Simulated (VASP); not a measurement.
# CaOsO3 (Pm-3m) in VASP: single point with PBEsol

Aim: the single point of CaOsO3 with PBEsol.

Program: VASP 6.6.1. These are calculated values, not measurements. Logs are shortened: lines on timing, memory, paths and dates and some standing lists are left out, and cuts for length are marked.

**1. The cell of the first run**

The structure is cubic, space group Pm-3m (No. 221). The conventional cell has a = 3.890 Å, b = 3.890 Å, c = 3.890 Å, α = 90.00°, β = 90.00°, γ = 90.00°. Within 3.6 Å of Ca (site symmetry m-3m) lie 12 O at 2.75 Å and 8 Os at 3.37 Å. Within 2.6 Å of Os (site symmetry m-3m) lie 6 O at 1.95 Å. O (site symmetry 4/mmm) has 2 Os at 1.95 Å within 2.6 Å.

**2. Single point, PBEsol, collinear spin**

INCAR reads:

```
SYSTEM = CaOsO3
PREC     = Accurate       ! precision mode
ENCUT    = 520            ! plane-wave cutoff, eV
EDIFF    = 1E-6           ! SCF threshold, eV
ISMEAR   = -1             ! smearing method
SIGMA    = 0.05           ! smearing width, eV
LREAL    = .False.        ! projectors in reciprocal space
LASPH    = .True.         ! aspherical terms in the spheres
NELM     = 150            ! most SCF steps
ALGO     = Normal         ! electronic algorithm
ISIF     = 2              ! what is computed and relaxed
LWAVE    = .False.        ! write WAVECAR
LCHARG   = .False.        ! write CHGCAR
ISPIN    = 2              ! spin polarisation
MAGMOM   = 0 0.5 0 0 0    ! initial moments
LORBIT   = 11             ! projections on sites
LMAXMIX  = 4              ! l up to which the mixer works
GGA      = PS             ! functional
NBANDS   = 30             ! bands
```

KPOINTS reads:

```
regular mesh
0
Gamma
  11 11 11
  0 0 0
```

POSCAR reads:

```
CaOsO3
1.0
    3.8903301110      0.0000000000      0.0000000000
    0.0000000000      3.8903301110      0.0000000000
    0.0000000000      0.0000000000      3.8903301110
Ca Os O
1 1 3
Direct
    0.0000000000      0.0000000000      0.0000000000
    0.5000000000      0.5000000000      0.5000000000
    0.5000000000      0.5000000000      0.0000000000
    0.5000000000      0.0000000000      0.5000000000
    0.0000000000      0.5000000000      0.5000000000
```

Potentials or basis: VASP PAW PBE potentials, release 64 (Ca_sv, Os, O).

On the command line:

```sh
$ cat potpaw_PBE.64/Ca_sv/POTCAR potpaw_PBE.64/Os/POTCAR potpaw_PBE.64/O/POTCAR > POTCAR
$ mpirun -np 1 vasp_std > vasp.out
```

OUTCAR:

```text
SYSTEM = CaOsO3
   PREC = Accurate
   ENCUT = 520
   EDIFF = 1E-6
   ISMEAR = -1
   LREAL = .False.
   LASPH = .True.
   NELM = 150
   ISIF = 2
   ISPIN = 2
   LORBIT = 11
   GGA = PS

 ion  position               nearest neighbor table
   1  0.000  0.000  0.000-
   2  0.500  0.500  0.500-   3 1.95   4 1.95   5 1.95   3 1.95   4 1.95   5 1.95
   3  0.500  0.500  0.000-   2 1.95   2 1.95
   4  0.500  0.000  0.500-   2 1.95   2 1.95
   5  0.000  0.500  0.500-   2 1.95   2 1.95

  LATTYP: Found a simple cubic cell.
 ALAT       =     3.8903301110

  Lattice vectors:

 A1 = (   3.8903301110,   0.0000000000,   0.0000000000)
 A2 = (   0.0000000000,   3.8903301110,   0.0000000000)
 A3 = (   0.0000000000,   0.0000000000,   3.8903301110)

Analysis of symmetry for initial positions (statically):
=====================================================================
 Subroutine PRICEL returns:
 Original cell was already a primitive cell.

 Routine SETGRP: Setting up the symmetry group for a
 simple cubic supercell.

 Subroutine GETGRP returns: Found 48 space group operations
 (whereof 48 operations were pure point group operations)
 out of a pool of 48 trial point group operations.

The static configuration has the point symmetry O_h .

Analysis of symmetry for dynamics (positions and initial velocities):
=====================================================================
 Subroutine PRICEL returns:
 Original cell was already a primitive cell.

 Routine SETGRP: Setting up the symmetry group for a
 simple cubic supercell.

 Subroutine GETGRP returns: Found 48 space group operations
 (whereof 48 operations were pure point group operations)
 out of a pool of 48 trial point group operations.

The dynamic configuration has the point symmetry O_h .

Analysis of structural, dynamic, and magnetic symmetry:
=====================================================================
 Subroutine PRICEL returns:
 Original cell was already a primitive cell.

 Routine SETGRP: Setting up the symmetry group for a
 simple cubic supercell.

 Subroutine GETGRP returns: Found 48 space group operations
 (whereof 48 operations were pure point group operations)
 out of a pool of 48 trial point group operations.

The overall configuration has the point symmetry O_h .

 Subroutine INISYM returns: Found 48 space group operations
 (whereof 48 operations are pure point group operations),
 and found     1 'primitive' translations

----------------------------------------------------------------------------------------

                                     Primitive cell

  volume of cell :      58.8789

  direct lattice vectors                    reciprocal lattice vectors
     3.890330111  0.000000000  0.000000000     0.257047595  0.000000000  0.000000000
     0.000000000  3.890330111  0.000000000     0.000000000  0.257047595  0.000000000
     0.000000000  0.000000000  3.890330111     0.000000000  0.000000000  0.257047595

  length of vectors
     3.890330111  3.890330111  3.890330111     0.257047595  0.257047595  0.257047595

  position of ions in fractional coordinates (direct lattice)
     0.000000000  0.000000000  0.000000000
     0.500000000  0.500000000  0.500000000
     0.500000000  0.500000000  0.000000000
     0.500000000  0.000000000  0.500000000
     0.000000000  0.500000000  0.500000000

  ion indices of the primitive-cell ions
   primitive index   ion index
                 1           1
                 2           2
                 3           3
                 4           4
                 5           5

----------------------------------------------------------------------------------------

 KPOINTS: regular mesh

Automatic generation of k-mesh.
 Grid dimensions read from file:
 generate k-points for:   11   11   11

 Generating k-lattice:

  Cartesian coordinates                     Fractional coordinates (reciprocal lattice)
     0.023367963  0.000000000  0.000000000     0.090909091  0.000000000  0.000000000
     0.000000000  0.023367963  0.000000000     0.000000000  0.090909091  0.000000000
     0.000000000  0.000000000  0.023367963     0.000000000  0.000000000  0.090909091

  Length of vectors
     0.023367963  0.023367963  0.023367963

  Shift w.r.t. Gamma in fractional coordinates (k-lattice)
     0.000000000  0.000000000  0.000000000

 Subroutine IBZKPT returns following result:
 ===========================================

 Found     56 irreducible k-points:

 Following reciprocal coordinates:
            Coordinates               Weight
  0.000000  0.000000  0.000000      1.000000
  0.090909  0.000000  0.000000      6.000000
  0.181818  0.000000  0.000000      6.000000
  0.272727  0.000000  0.000000      6.000000
  0.363636  0.000000  0.000000      6.000000
  0.454545  0.000000  0.000000      6.000000
[... 16 lines left out ...]
  0.181818  0.090909  0.090909     24.000000
  0.272727  0.090909  0.090909     24.000000
 [... further k-points ...]
   k-points           NKPTS =     56   k-points in BZ     NKDIM =     56   number of bands    NBANDS=     30
   number of dos      NEDOS =    301   number of ions     NIONS =      5
   total plane-waves  NPLWV =  27000
   dimension x,y,z NGX =    30 NGY =   30 NGZ =   30
   dimension x,y,z NGXF=    60 NGYF=   60 NGZF=   60
   ions per type =               1   1   3
   NGX,Y,Z   is equivalent  to a cutoff of  12.82, 12.82, 12.82 a.u.
   NGXF,Y,Z  is equivalent  to a cutoff of  25.64, 25.64, 25.64 a.u.
 SYSTEM =  CaOsO3
   PREC   = accura    normal or accurate (medium, high low for compatibility)
   ISTART =      0    job   : 0-new  1-cont  2-samecut
   ICHARG =      2    charge: 1-file 2-atom 10-const
   ISPIN  =      2    spin polarized calculation?
   LNONCOLLINEAR =      F non collinear calculations
   LSORBIT =      F    spin-orbit coupling
   LASPH  =      T    aspherical Exc in radial PAW
   ENCUT  =  520.0 eV  38.22 Ry    6.18 a.u.   7.23  7.23  7.23*2*pi/ulx,y,z
   NELM   =    150;   NELMIN=  2; NELMDL= -5     # of ELM steps
   EDIFF  = 0.1E-05   stopping-criterion for ELM
   LREAL  =      F    real-space projection
[... 7 lines left out ...]
   TEBEG  =    0.0;   TEEND  =   0.0 temperature during run
   PSTRESS=    0.0 pullay stress
   NELECT =      36.0000    total number of electrons
   NUPDOWN=      -1.0000    fix difference up-down
   EMIN   =  10.00;   EMAX   =-10.00  energy-range for DOS
   EFERMI =   0.00;   METHOD = LEGACY
   ISMEAR =    -1;   SIGMA  =   0.05  broadening in eV -4-tet -1-fermi 0-gaus
   EFERMI_NEDOS =   21; number of points for ismear=-14 and -15
   IALGO  =     38    algorithm
   IMIX   =      4    mixing-type and parameters
     AMIX     =   0.40;   BMIX     =  1.00
     AMIX_MAG =   1.60;   BMIX_MAG =  1.00
  volume/ion in A,a.u.               =      11.78        79.47
  Fermi-wavevector in a.u.,A,eV,Ry     =   1.389491  2.625758 26.268584  1.930686
  Thomas-Fermi vector in A             =   2.513517
   LORBIT       =     11    0 simple, 1 ext, 2 COOP (PROOUT), +10 PAW based schemes
   GGA     = PS    functional components
   LHFCALC =     F    Hartree Fock is set to
   AEXX    =    0.0000 exact exchange contribution
   IVDW    =     0    specifies the selected vdW correction
   LEPSILON=     F    determine dielectric tensor
   LRPA    =     F    only Hartree local field effects (RPA)
 spin polarized calculation
  energy-cutoff  :      520.00
  volume of cell :       58.88
 maximum number of plane-waves:      1608
 NGX is ok and might be reduce to    30
   NGX = 15   NGY = 15   NGZ = 15

 number of electron      36.0000019 magnetization       0.5016078

 Free energy of the ion-electron system (eV)
  ---------------------------------------------------
  ext. energy  EPLUGINS =         0.00000000
  ---------------------------------------------------
  free energy    TOTEN  =       -38.06864246 eV

  energy without entropy =      -38.03912267  energy(sigma->0) =      -38.05388257

 E-fermi :   6.5041     XC(G=0): -11.6466

 val. band max:        6.5008954700   @ k =   0.4545   0.2727   0.1818
 cond. band min:       6.5057634046   @ k =   0.3636   0.3636   0.2727
 fundamental gap:      0.0048679346
 Fermi energy:         6.5040931834

 spin component 1

 k-point     1 :       0.0000    0.0000    0.0000
  band No.  band energies     occupation
      1     -35.2402      1.00000
      2     -16.2850      1.00000
      3     -16.2850      1.00000
      4     -16.2850      1.00000
      5     -14.6893      1.00000
      6     -13.5821      1.00000
[... 22 lines left out ...]
     29      18.8671      0.00000
     30      18.8671      0.00000

 k-point     2 :       0.0909    0.0000    0.0000
  band No.  band energies     occupation
      1     -35.2397      1.00000
      2     -16.3158      1.00000
      3     -16.2841      1.00000
      4     -16.2841      1.00000
      5     -14.6269      1.00000
      6     -13.5794      1.00000
[... 22 lines left out ...]
     29      18.2699      0.00000
     30      18.8428      0.00000

 k-point     3 :       0.1818    0.0000    0.0000
  band No.  band energies     occupation
      1     -35.2383      1.00000
      2     -16.3923      1.00000
      3     -16.2817      1.00000
      4     -16.2817      1.00000
      5     -14.4637      1.00000
      6     -13.5724      1.00000
[... 682 lines left out ...]
     29      17.2108      0.00000
     30      18.0769      0.00000

 k-point    24 :       0.2727    0.0909    0.0909
  band No.  band energies     occupation
      1     -35.2354      1.00000
      2     -16.4692      1.00000
      3     -16.2993      1.00000
      4     -16.2885      1.00000
      5     -14.1732      1.00000
      6     -13.5146      1.00000
[... 22 lines left out ...]
     29      16.7108      0.00000
     30      18.1406      0.00000

 [... further k-points ...]

 spin component 2

 k-point     1 :       0.0000    0.0000    0.0000
  band No.  band energies     occupation
      1     -35.2377      1.00000
      2     -16.2821      1.00000
      3     -16.2821      1.00000
      4     -16.2821      1.00000
      5     -14.6115      1.00000
      6     -13.4981      1.00000
[... 22 lines left out ...]
     29      18.9258      0.00000
     30      18.9258      0.00000

 k-point     2 :       0.0909    0.0000    0.0000
  band No.  band energies     occupation
      1     -35.2372      1.00000
      2     -16.3118      1.00000
      3     -16.2812      1.00000
      4     -16.2812      1.00000
      5     -14.5500      1.00000
      6     -13.4954      1.00000
[... 22 lines left out ...]
     29      18.3160      0.00000
     30      18.9003      0.00000

 k-point     3 :       0.1818    0.0000    0.0000
  band No.  band energies     occupation
      1     -35.2358      1.00000
      2     -16.3860      1.00000
      3     -16.2788      1.00000
      4     -16.2788      1.00000
      5     -14.3886      1.00000
      6     -13.4884      1.00000
[... 682 lines left out ...]
     29      17.2578      0.00000
     30      18.1216      0.00000

 k-point    24 :       0.2727    0.0909    0.0909
  band No.  band energies     occupation
      1     -35.2329      1.00000
      2     -16.4611      1.00000
      3     -16.2960      1.00000
      4     -16.2855      1.00000
      5     -14.0994      1.00000
      6     -13.4308      1.00000
[... 22 lines left out ...]
     29      16.8106      0.00000
     30      18.1841      0.00000

 [... further k-points ...]
[... 5 lines left out ...]
  --------------------------------------------------------------------------------------
  -------------------------------------------------------------------------------------
  Total        1.0227155      1.0227155      1.0227155      0.0000000      0.0000000     -0.0000000
  in kB       27.8295422     27.8295422     27.8295422      0.0000000      0.0000000     -0.0000000
  external PRESSURE =      27.8295422 kB  Pullay stress =       0.0000000 kB

 VOLUME and BASIS-vectors are now :
 -----------------------------------------------------------------------------
  energy-cutoff  :      520.00
  volume of cell :       58.88
      direct lattice vectors                 reciprocal lattice vectors
     3.890330111  0.000000000  0.000000000     0.257047595  0.000000000  0.000000000
     0.000000000  3.890330111  0.000000000     0.000000000  0.257047595  0.000000000
     0.000000000  0.000000000  3.890330111     0.000000000  0.000000000  0.257047595

 POSITION                                       TOTAL-FORCE (eV/Angst)
 -----------------------------------------------------------------------------------
      0.00000      0.00000      0.00000         0.000000      0.000000      0.000000
      1.94517      1.94517      1.94517         0.000000      0.000000      0.000000
      1.94517      1.94517      0.00000         0.000000      0.000000      0.000000
      1.94517      0.00000      1.94517         0.000000      0.000000      0.000000
      0.00000      1.94517      1.94517         0.000000      0.000000      0.000000
 -----------------------------------------------------------------------------------
    total drift:                                0.000000      0.000000     -0.000000

  FREE ENERGIE OF THE ION-ELECTRON SYSTEM (eV)
  ---------------------------------------------------
  free  energy   TOTEN  =       -38.0686424643 eV

  energy  without entropy=      -38.0391226698  energy(sigma->0) =      -38.05388257

 total charge

# of ion       s       p       d       tot
------------------------------------------
    1        2.010   5.836   0.198   8.045
    2        0.593   0.918   6.080   7.591
    3        1.543   3.489   0.000   5.033
    4        1.543   3.489   0.000   5.033
    5        1.543   3.489   0.000   5.033
--------------------------------------------------
tot          7.233  17.222   6.279  30.734

 magnetization (x)

# of ion       s       p       d       tot
------------------------------------------
    1        0.000   0.000   0.002   0.003
    2        0.001   0.000   0.334   0.336
    3        0.001   0.043   0.000   0.044
    4        0.001   0.043   0.000   0.044
    5        0.001   0.043   0.000   0.044
--------------------------------------------------
tot          0.003   0.130   0.337   0.470
```

It took 87 s on 1 thread of AMD EPYC 9R45 (Zen 5), shared host; peak memory 0.27 GiB.

What came out:

* Free energy: -38.0686 eV
* Pressure: 2.8 GPa
* Net moment: 0.50 μB per cell
* Site moments: Ca +0.00; Os +0.34; O +0.04 μB
* Valence electrons inside the program's atomic spheres: Ca 8.04; Os 7.59; O 5.03

Caveat: a moment this small can come from the mesh or the smearing; the PAW data sets were made with another functional, which shifts forces and pressure a little; spin-orbit coupling is left out, which moves the levels of the heavy elements.
